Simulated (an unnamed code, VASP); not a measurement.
# SnO2 (Cassiterite) in two plane-wave programs, part 2 of 2

One calculation is typed for both programs; each brings its own data sets. How far apart do they land? The cell is taken from a series of runs on this material, whose earlier steps may have relaxed, scaled, displaced or heated it; both programs get it as it stands.

VASP 6.6.1 and the unnamed code.

So far. Step 2 (VASP: single point, HSE06): The run ends at a pressure of 13.88 GPa, with forces up to 0.11 eV/Å.

**3. The unnamed code: single point, HSE06**

Level of this step: the unnamed code beside VASP: Kohn-Sham DFT, plane waves, HSE06 (unnamed code).

The unnamed code runs on its default PAW (the set named soft_2) files.

The same cell, functional and mesh now go to the unnamed code, which takes its cutoff from its data sets.

input.yaml

```yaml
crystal:
  lattice:
    - [4.738, 0.0, 0.0]
    - [0.0, 4.738, 0.0]
    - [0.0, 0.0, 3.05904]
  atoms:
    - { symbol: Sn, position: [0.0, 0.0, 0.0] }
    - { symbol: Sn, position: [0.5, 0.5, 0.5] }
    - { symbol: O, position: [0.3030055605, 0.3030055605, 0.0] }
    - { symbol: O, position: [0.1969944395, 0.8030055605, 0.5] }
    - { symbol: O, position: [0.6969944395, 0.6969944395, 0.0] }
    - { symbol: O, position: [0.8030055605, 0.1969944395, 0.5] }
kpoints:
  mp_grid: { grid: [4, 4, 4] }
  band_path:
    path:
      - [0.0, 0.0, 0.0]
      - [0.0, 0.5, 0.0]
      - [0.5, 0.5, 0.0]
      - [0.0, 0.0, 0.5]
      - [0.0, 0.5, 0.5]
      - [0.5, 0.5, 0.5]
    npoints: 1
hamiltonian:
  xc: hse06
scf:
  occupations: { method: fixed }
  n_extra_bands: 6
output:
  eigenvalues: true
  write_density: true
  write_potential: true
  elf: true
  volumetric_format: npy
```

The run is started by

```sh
> dft run input.yaml --threads 3 --pin off --max-ram 92160MiB --backend cuda --devices 1 --max-vram 13GiB --events-out ev --progress --plain --runs-dir out
```

Numbers of over 12 decimals in the logs are rounded to 6 here.

Output:

```text
scf.n_extra_bands = 6 over 26 filled bands (N_el = 52.0): the run solves 32 bands
GPUs: using 1 of 1 available (devices: 1).
Engine: dft, x86_64-unknown-linux-gnu
Pseudopotentials: kind: paw
Pseudopotential: Sn, paw, valence charge 14, recommended cutoff 420 eV (normal), Sn.paw
Pseudopotential: O, paw, valence charge 6, recommended cutoff 420 eV (normal), O.paw
Functional definition: HSE06
  parameter a = 0.25
  parameter omega = 0.11/bohr
  exchange = pbe_x - a*pbe_x_sr(omega) + a*exact_x_sr(omega)
  correlation = pbe_c
davidson cushion auto → on  (no smearing: the cushion is to keep the highest requested band from converging to the state above it; pin scf.eigensolver.cushion to override)
device memory: the entry about to start is reckoned to put 0.8 GiB on a device that reports 52.0 GiB free (of which the cap on the GPU budget leaves the run 13.0 GiB)
GPU FFT provider: cuFFT
GPU libraries: cuBLAS 13.8.2, cuFFT 12.4.0, cuSOLVER 12.3.4
Crystal: 6 atoms, lattice volume = 68.671 Å³
Basis set: ecut = 420 eV, 1347 PW (Γ)
Bands: 32, of which v1, the nominal top of the filled ones, is band 26 counted from 1 (25 counted from 0)
Symmetry: 16 space group operations
Space group: P42/mnm (ITA 136), of the structure as read, at distance tolerance 4.1e-5 Å
k-points: 18 of 64
Non-local potential: Sn, projectors of the file, l = 0: 2, l = 1: 2, l = 2: 2, l = 3: 2
Non-local potential: O, projectors of the file, l = 0: 2, l = 1: 2, l = 2: 1
PAW form: soft (Blöchl's): semilocal exchange-correlation on the pseudo side does not see the compensation charge
PAW frozen core: Sn, regenerated for the run's functional, and the local potential with it (the file was generated under x = pbe(κ = 0.804, μ = 0.219515), c = pbe(β = 0.066725))
PAW frozen core: O, regenerated for the run's functional, and the local potential with it (the file was generated under x = pbe(κ = 0.804, μ = 0.219515), c = pbe(β = 0.066725))
PAW one-centre angular grid: Sn, 590 points (default); XC on 64 Gauss nodes
PAW one-centre angular grid: O, 110 points (default); XC on 96 Gauss nodes
Initial density: superposition of atomic densities (neutral atoms: chi_scale 0, normalization atom), corrected by the library's trained network
Initial wavefunctions: pseudopotential atomic-orbital guess
GPU buffer pool allocated for 24576 grid points (all kernels)
GPU transforms: local potential and band sums: pruned to the plane-wave sphere, on 32×32×24
Functional: x = pbe(κ = 0.804, μ = 0.219515), c = pbe(β = 0.066725), warm-up for x = pbe(κ = 0.804, μ = 0.219515) + 0.25 (exact − pbe) at short range (hse, ω = 0.207870 Å⁻¹), c = pbe(β = 0.066725); HSE06 as pw.x's `hse` composes it (authors' and Libxc's form: `xc: wpbeh`)
SCF iter   1: F=—  HF=-14317.452339 eV  |F-HF|=—  |Δ(HF+E_count)|=         —  Δρ=1.23e-3  dr2=3.49e-4  ethr=1.77e-3  ⟨swp⟩=7.9  Hψ=2769  notcnv=0
preconditioner: auto → none  [insulator: Δε(μ)=1.773 eV  Ē_g=20.279 eV  n_scr=18 (ndim 8)  ℏωp=32.3 eV  f_vac=0.028]
SCF iter   2: F=-14317.456721 eV  HF=-14317.456438 eV  |F-HF|=2.83e-4  |Δ(HF+E_count)|=   4.10e-3  Δρ=5.61e-4  dr2=6.41e-5  ethr=6.71e-7  ⟨swp⟩=7.8  Hψ=2975  notcnv=0  defer=6
SCF 1 stopped early in 2 iterations: F = -14317.456721 eV  dr2 = 6.41e-5
  greatest PAW one-centre occupation: 0.997 electrons in one spin orbital (limit 2), on the Sn atom at site 1 (counted from 0), in its partial waves of l = 2
device memory: the entry about to start is reckoned to put 1.3 GiB (of the 1.4 GiB reckoned in all, the device holds 0.1 GiB already) on a device that reports 52.4 GiB free (of which the cap on the GPU budget leaves the run 12.9 GiB)
GPU FFT provider: cuFFT
GPU libraries: cuBLAS 13.8.2, cuFFT 12.4.0, cuSOLVER 12.3.4
Initial density: handed on by an earlier stage of this run
Initial wavefunctions: those handed on with the density
GPU buffer pool allocated for 24576 grid points (all kernels)
GPU transforms: local potential and band sums: pruned to the plane-wave sphere, on 32×32×24
Functional: x = pbe(κ = 0.804, μ = 0.219515) + 0.25 (exact − pbe) at short range (hse, ω = 0.207870 Å⁻¹), c = pbe(β = 0.066725); HSE06 as pw.x's `hse` composes it (authors' and Libxc's form: `xc: wpbeh`)
Exchange kernel: α = 0.2500, screened, ω = 0.2079 Å⁻¹, Wigner–Seitz truncation, v(0) = 1023.6501 eV·Å³, q-mesh 4×4×4, nearest image of the exchange supercell L = 12.24 Å, pair-density grid 30×30×20, without the augmentation charges, whose exchange is taken in its separable form by FFT convolution over the k-point mesh (sized by the pseudopotential files, 32×32×24 at the most), smooth part of the exact exchange by density-matrix convolution in up to 2.07 GiB of GPU memory as planned if the GPU has room (build and FFT work areas not counted)
Frozen-core exchange: fock
SCF iter   1: F=—  HF=-14325.316227 eV  |F-HF|=—  |Δ(HF+E_count)|=         —  Δρ=1.01e-2  dr2=4.09e-2  ethr=1.23e-6  ⟨swp⟩=8.4  Hψ=3260  notcnv=0
preconditioner: auto → none  [insulator: Δε(μ)=3.570 eV  Ē_g=23.013 eV  n_scr=18 (ndim 8)  ℏωp=32.3 eV  f_vac=0.028]
SCF iter   2: F=—  HF=-14325.305763 eV  |F-HF|=—  |Δ(HF+E_count)|=   1.05e-2  Δρ=5.29e-3  dr2=8.59e-3  ethr=1.23e-6  ⟨swp⟩=4.3  Hψ=2184  notcnv=0
SCF iter   3: F=—  HF=-14325.325709 eV  |F-HF|=—  |Δ(HF+E_count)|=   1.99e-2  Δρ=2.57e-3  dr2=4.26e-3  ethr=1.23e-6  ⟨swp⟩=4.4  Hψ=2115  notcnv=0
iter 4 solved again at ethr=9.54e-8 eV; its pass at ethr=1.23e-6 eV (dr2=4.96e-5 eV) is discarded
SCF iter   4: F=—  HF=-14325.324433 eV  |F-HF|=—  |Δ(HF+E_count)|=   1.28e-3  Δρ=2.85e-4  dr2=8.46e-5  ethr=9.54e-8  ⟨swp⟩=2.2  Hψ=3135  notcnv=0
SCF iter   5: F=—  HF=-14325.324678 eV  |F-HF|=—  |Δ(HF+E_count)|=   2.45e-4  Δρ=2.17e-4  dr2=2.96e-5  ethr=9.54e-8  ⟨swp⟩=4.6  Hψ=1752  notcnv=0
SCF iter   6: F=-14325.324671 eV  HF=-14325.324671 eV  |F-HF|=4.32e-8  |Δ(HF+E_count)|=   7.59e-6  Δρ=2.35e-5  dr2=2.62e-6  ethr=5.23e-8  ⟨swp⟩=3.0  Hψ=1431  notcnv=0
SCF 2 stopped early in 6 iterations: F = -14325.324671 eV  dr2 = 2.62e-6
  greatest PAW one-centre occupation: 0.996 electrons in one spin orbital (limit 2), on the Sn atom at site 1 (counted from 0), in its partial waves of l = 2
hybrid outer 1: dexx = +2.325e-2 eV, tail = 1.25e-4 eV
GPU FFT provider: cuFFT
GPU libraries: cuBLAS 13.8.2, cuFFT 12.4.0, cuSOLVER 12.3.4
GPU buffer pool allocated for 24576 grid points (all kernels)
GPU transforms: local potential and band sums: pruned to the plane-wave sphere, on 32×32×24
Exchange kernel: α = 0.2500, screened, ω = 0.2079 Å⁻¹, Wigner–Seitz truncation, v(0) = 1023.6501 eV·Å³, q-mesh 4×4×4, nearest image of the exchange supercell L = 12.24 Å, pair-density grid 30×30×20, without the augmentation charges, whose exchange is taken in its separable form by FFT convolution over the k-point mesh (sized by the pseudopotential files, 32×32×24 at the most), smooth part of the exact exchange by density-matrix convolution in up to 2.07 GiB of GPU memory as planned if the GPU has room (build and FFT work areas not counted)
Frozen-core exchange: fock
SCF iter   1: F=—  HF=-14325.324009 eV  |F-HF|=—  |Δ(HF+E_count)|=         —  Δρ=4.85e-5  dr2=1.36e-6  ethr=1.20e-6  ⟨swp⟩=4.1  Hψ=1399  notcnv=0
preconditioner: auto → none  [insulator: Δε(μ)=3.584 eV  Ē_g=23.044 eV  n_scr=18 (ndim 8)  ℏωp=32.3 eV  f_vac=0.036]
SCF iter   2: F=—  HF=-14325.324012 eV  |F-HF|=—  |Δ(HF+E_count)|=   2.91e-6  Δρ=2.90e-5  dr2=2.73e-7  ethr=2.20e-9  ⟨swp⟩=5.6  Hψ=2445  notcnv=0  defer=7
iter 3 solved again at ethr=2.03e-11 eV; its pass at ethr=4.29e-10 eV (dr2=1.06e-8 eV) is discarded
SCF iter   3: F=-14325.324012 eV  HF=-14325.324011 eV  |F-HF|=4.45e-9  |Δ(HF+E_count)|=   3.17e-8  Δρ=7.22e-6  dr2=2.46e-8  ethr=2.03e-11  ⟨swp⟩=4.0  Hψ=2906  notcnv=0
SCF 3 converged in 3 iterations: F = -14325.324012 eV  dr2 = 2.46e-8
hybrid outer 2: dexx = +1.135e-6 eV, tail = 7.99e-8 eV, Δε = 5.95e-3 eV (about 2.46e-4 eV left of the loop's levels)
the search or the solves at the SCF's close seem to have found levels that the self-consistency loop had missed (the run counts 1). By its estimate they hold under 1e-12 electrons; where the run keeps them, the occupations were computed again with them
device memory: the entry about to start is reckoned to put 0.4 GiB on a device that reports 39.7 GiB free (of which the cap on the GPU budget leaves the run 13.0 GiB)
NSCF: frozen V_eff on 6 k-points
hybrid SCF converged: 2 outer / 9 inner (+2 warm-up), last move |dexx| = 1.13e-6 eV, tail = 7.99e-8 eV
Stability not checked: this state was not tested for a lower state beside it, because the functional holds exact exchange (a hybrid, or Hartree-Fock), whose exchange loop this test does not read (fock_operator; see scf.lower_state_search)
Free energy (F): -14325.324011 eV
Frozen-core exchange: fock
Harris-Foulkes:  -14325.324011 eV  (|F-HF|=4.45e-9)
Internal energy: -14325.324011 eV  (E = F + TS)
E sigma→0 (E₀):  -14325.324011 eV
Fermi energy:    8.801304 eV
--- Per-component energies (eV) ---
  E_band       = -190.702121
  E_kinetic    = 1093.821876
  E_local      = -2800.240235  (includes V_loc(G=0)·N_el)
  E_nonlocal   = 129.875579
  E_hartree    = 1479.002575
  E_xc         = -833.761328
  E_vxc        = -450.053767  (∫ρ·V_xc dr)
  E_exx        = -153.138786  (= α·E_x^exact, valence–valence)
  E_paw        = -9012.525201  (= ΣΔE_a)
  E_vpaw       = -815.842258  (= ΣTr[D̂ρ^β])
  E_aug_tail   = 0.009812  (compensation charges beyond the density's cutoff)
  E_ewald      = -4228.779409
  E_core_change = 0.411106  (= ΣΔE_core)
  E_smearing   = -0.000000  (= −TS)
  E_closure    = -0.000000  (closes the sum)
  Σ components = -14325.324011   (vs F -14325.324011, Δ=1.82e-12)
--- Band table (eV; the first three rows and the last of 18) ---
  k-point 0: bands = [... 22 lower, 7.8651, 7.9605, 7.9605, 8.8013, 12.3849, 17.5364, 17.5364, 17.9825, ... 2 higher]
  k-point 1: bands = [... 22 lower, 6.3816, 7.9183, 7.9183, 8.2380, 14.9894, 18.8502, 19.9044, 19.9044, ... 2 higher]
  k-point 2: bands = [... 22 lower, 6.9173, 6.9173, 7.3810, 7.3810, 17.6538, 17.6538, 20.7714, 20.7714, ... 2 higher]
  k-point 17: bands = [... 22 lower, 7.7667, 7.7667, 7.7780, 7.7780, 15.8316, 15.8316, 19.9619, 19.9619, ... 2 higher]
```

It took 24 s on 1 × NVIDIA H100 80GB HBM3 (shared by up to 6 runs) with 3 threads of AMD EPYC 7R13 (Zen 3), shared host; peak memory 1.3 GiB.

**4. Comparison**

Known differences besides the potentials themselves: exact exchange at q = 0 is treated differently, which shows on coarse meshes; VASP keeps PBE cores, the unnamed code makes them for the functional; fixed occupations in the unnamed code, narrow Gaussian smearing in VASP; the cutoff is 420 eV in the unnamed code and 520 eV in VASP; VASP takes a coarser grid for exact exchange (PRECFOCK = Fast). Total energies have different zeros and are not compared.

Both answers:

```csv
quantity,unnamed code,VASP,difference
gap on the k mesh (eV),3.584,3.576,+0.007
```

A gap on the mesh is an upper bound, since the band edges may lie between its points.

**5. Results**

```
difference in gap on the k mesh (single point, HSE06) : 0.0073 eV
```

In words: The difference in gap on the k mesh is 0.0073 eV (single point, HSE06), within the 0.08 eV picked in this series as the mark of a large difference. How closely two codes agree says nothing of how well the functional describes the real material.

[Lines on the potential files, build, host, timing and source positions are cut from VASP's logs without a mark.]

[Logs are printed without paths, hosts, clocks, repeated set-up lines and the standing remarks that a program may print on its own settings, such as how far it seeks lower states.]

[Hosts, paths, dates, database ids (printed as entryN), source tags and the programs' standing remarks are cut or masked in the printed files.]

[VASP runs that did not converge can be left out without a line of their own.]
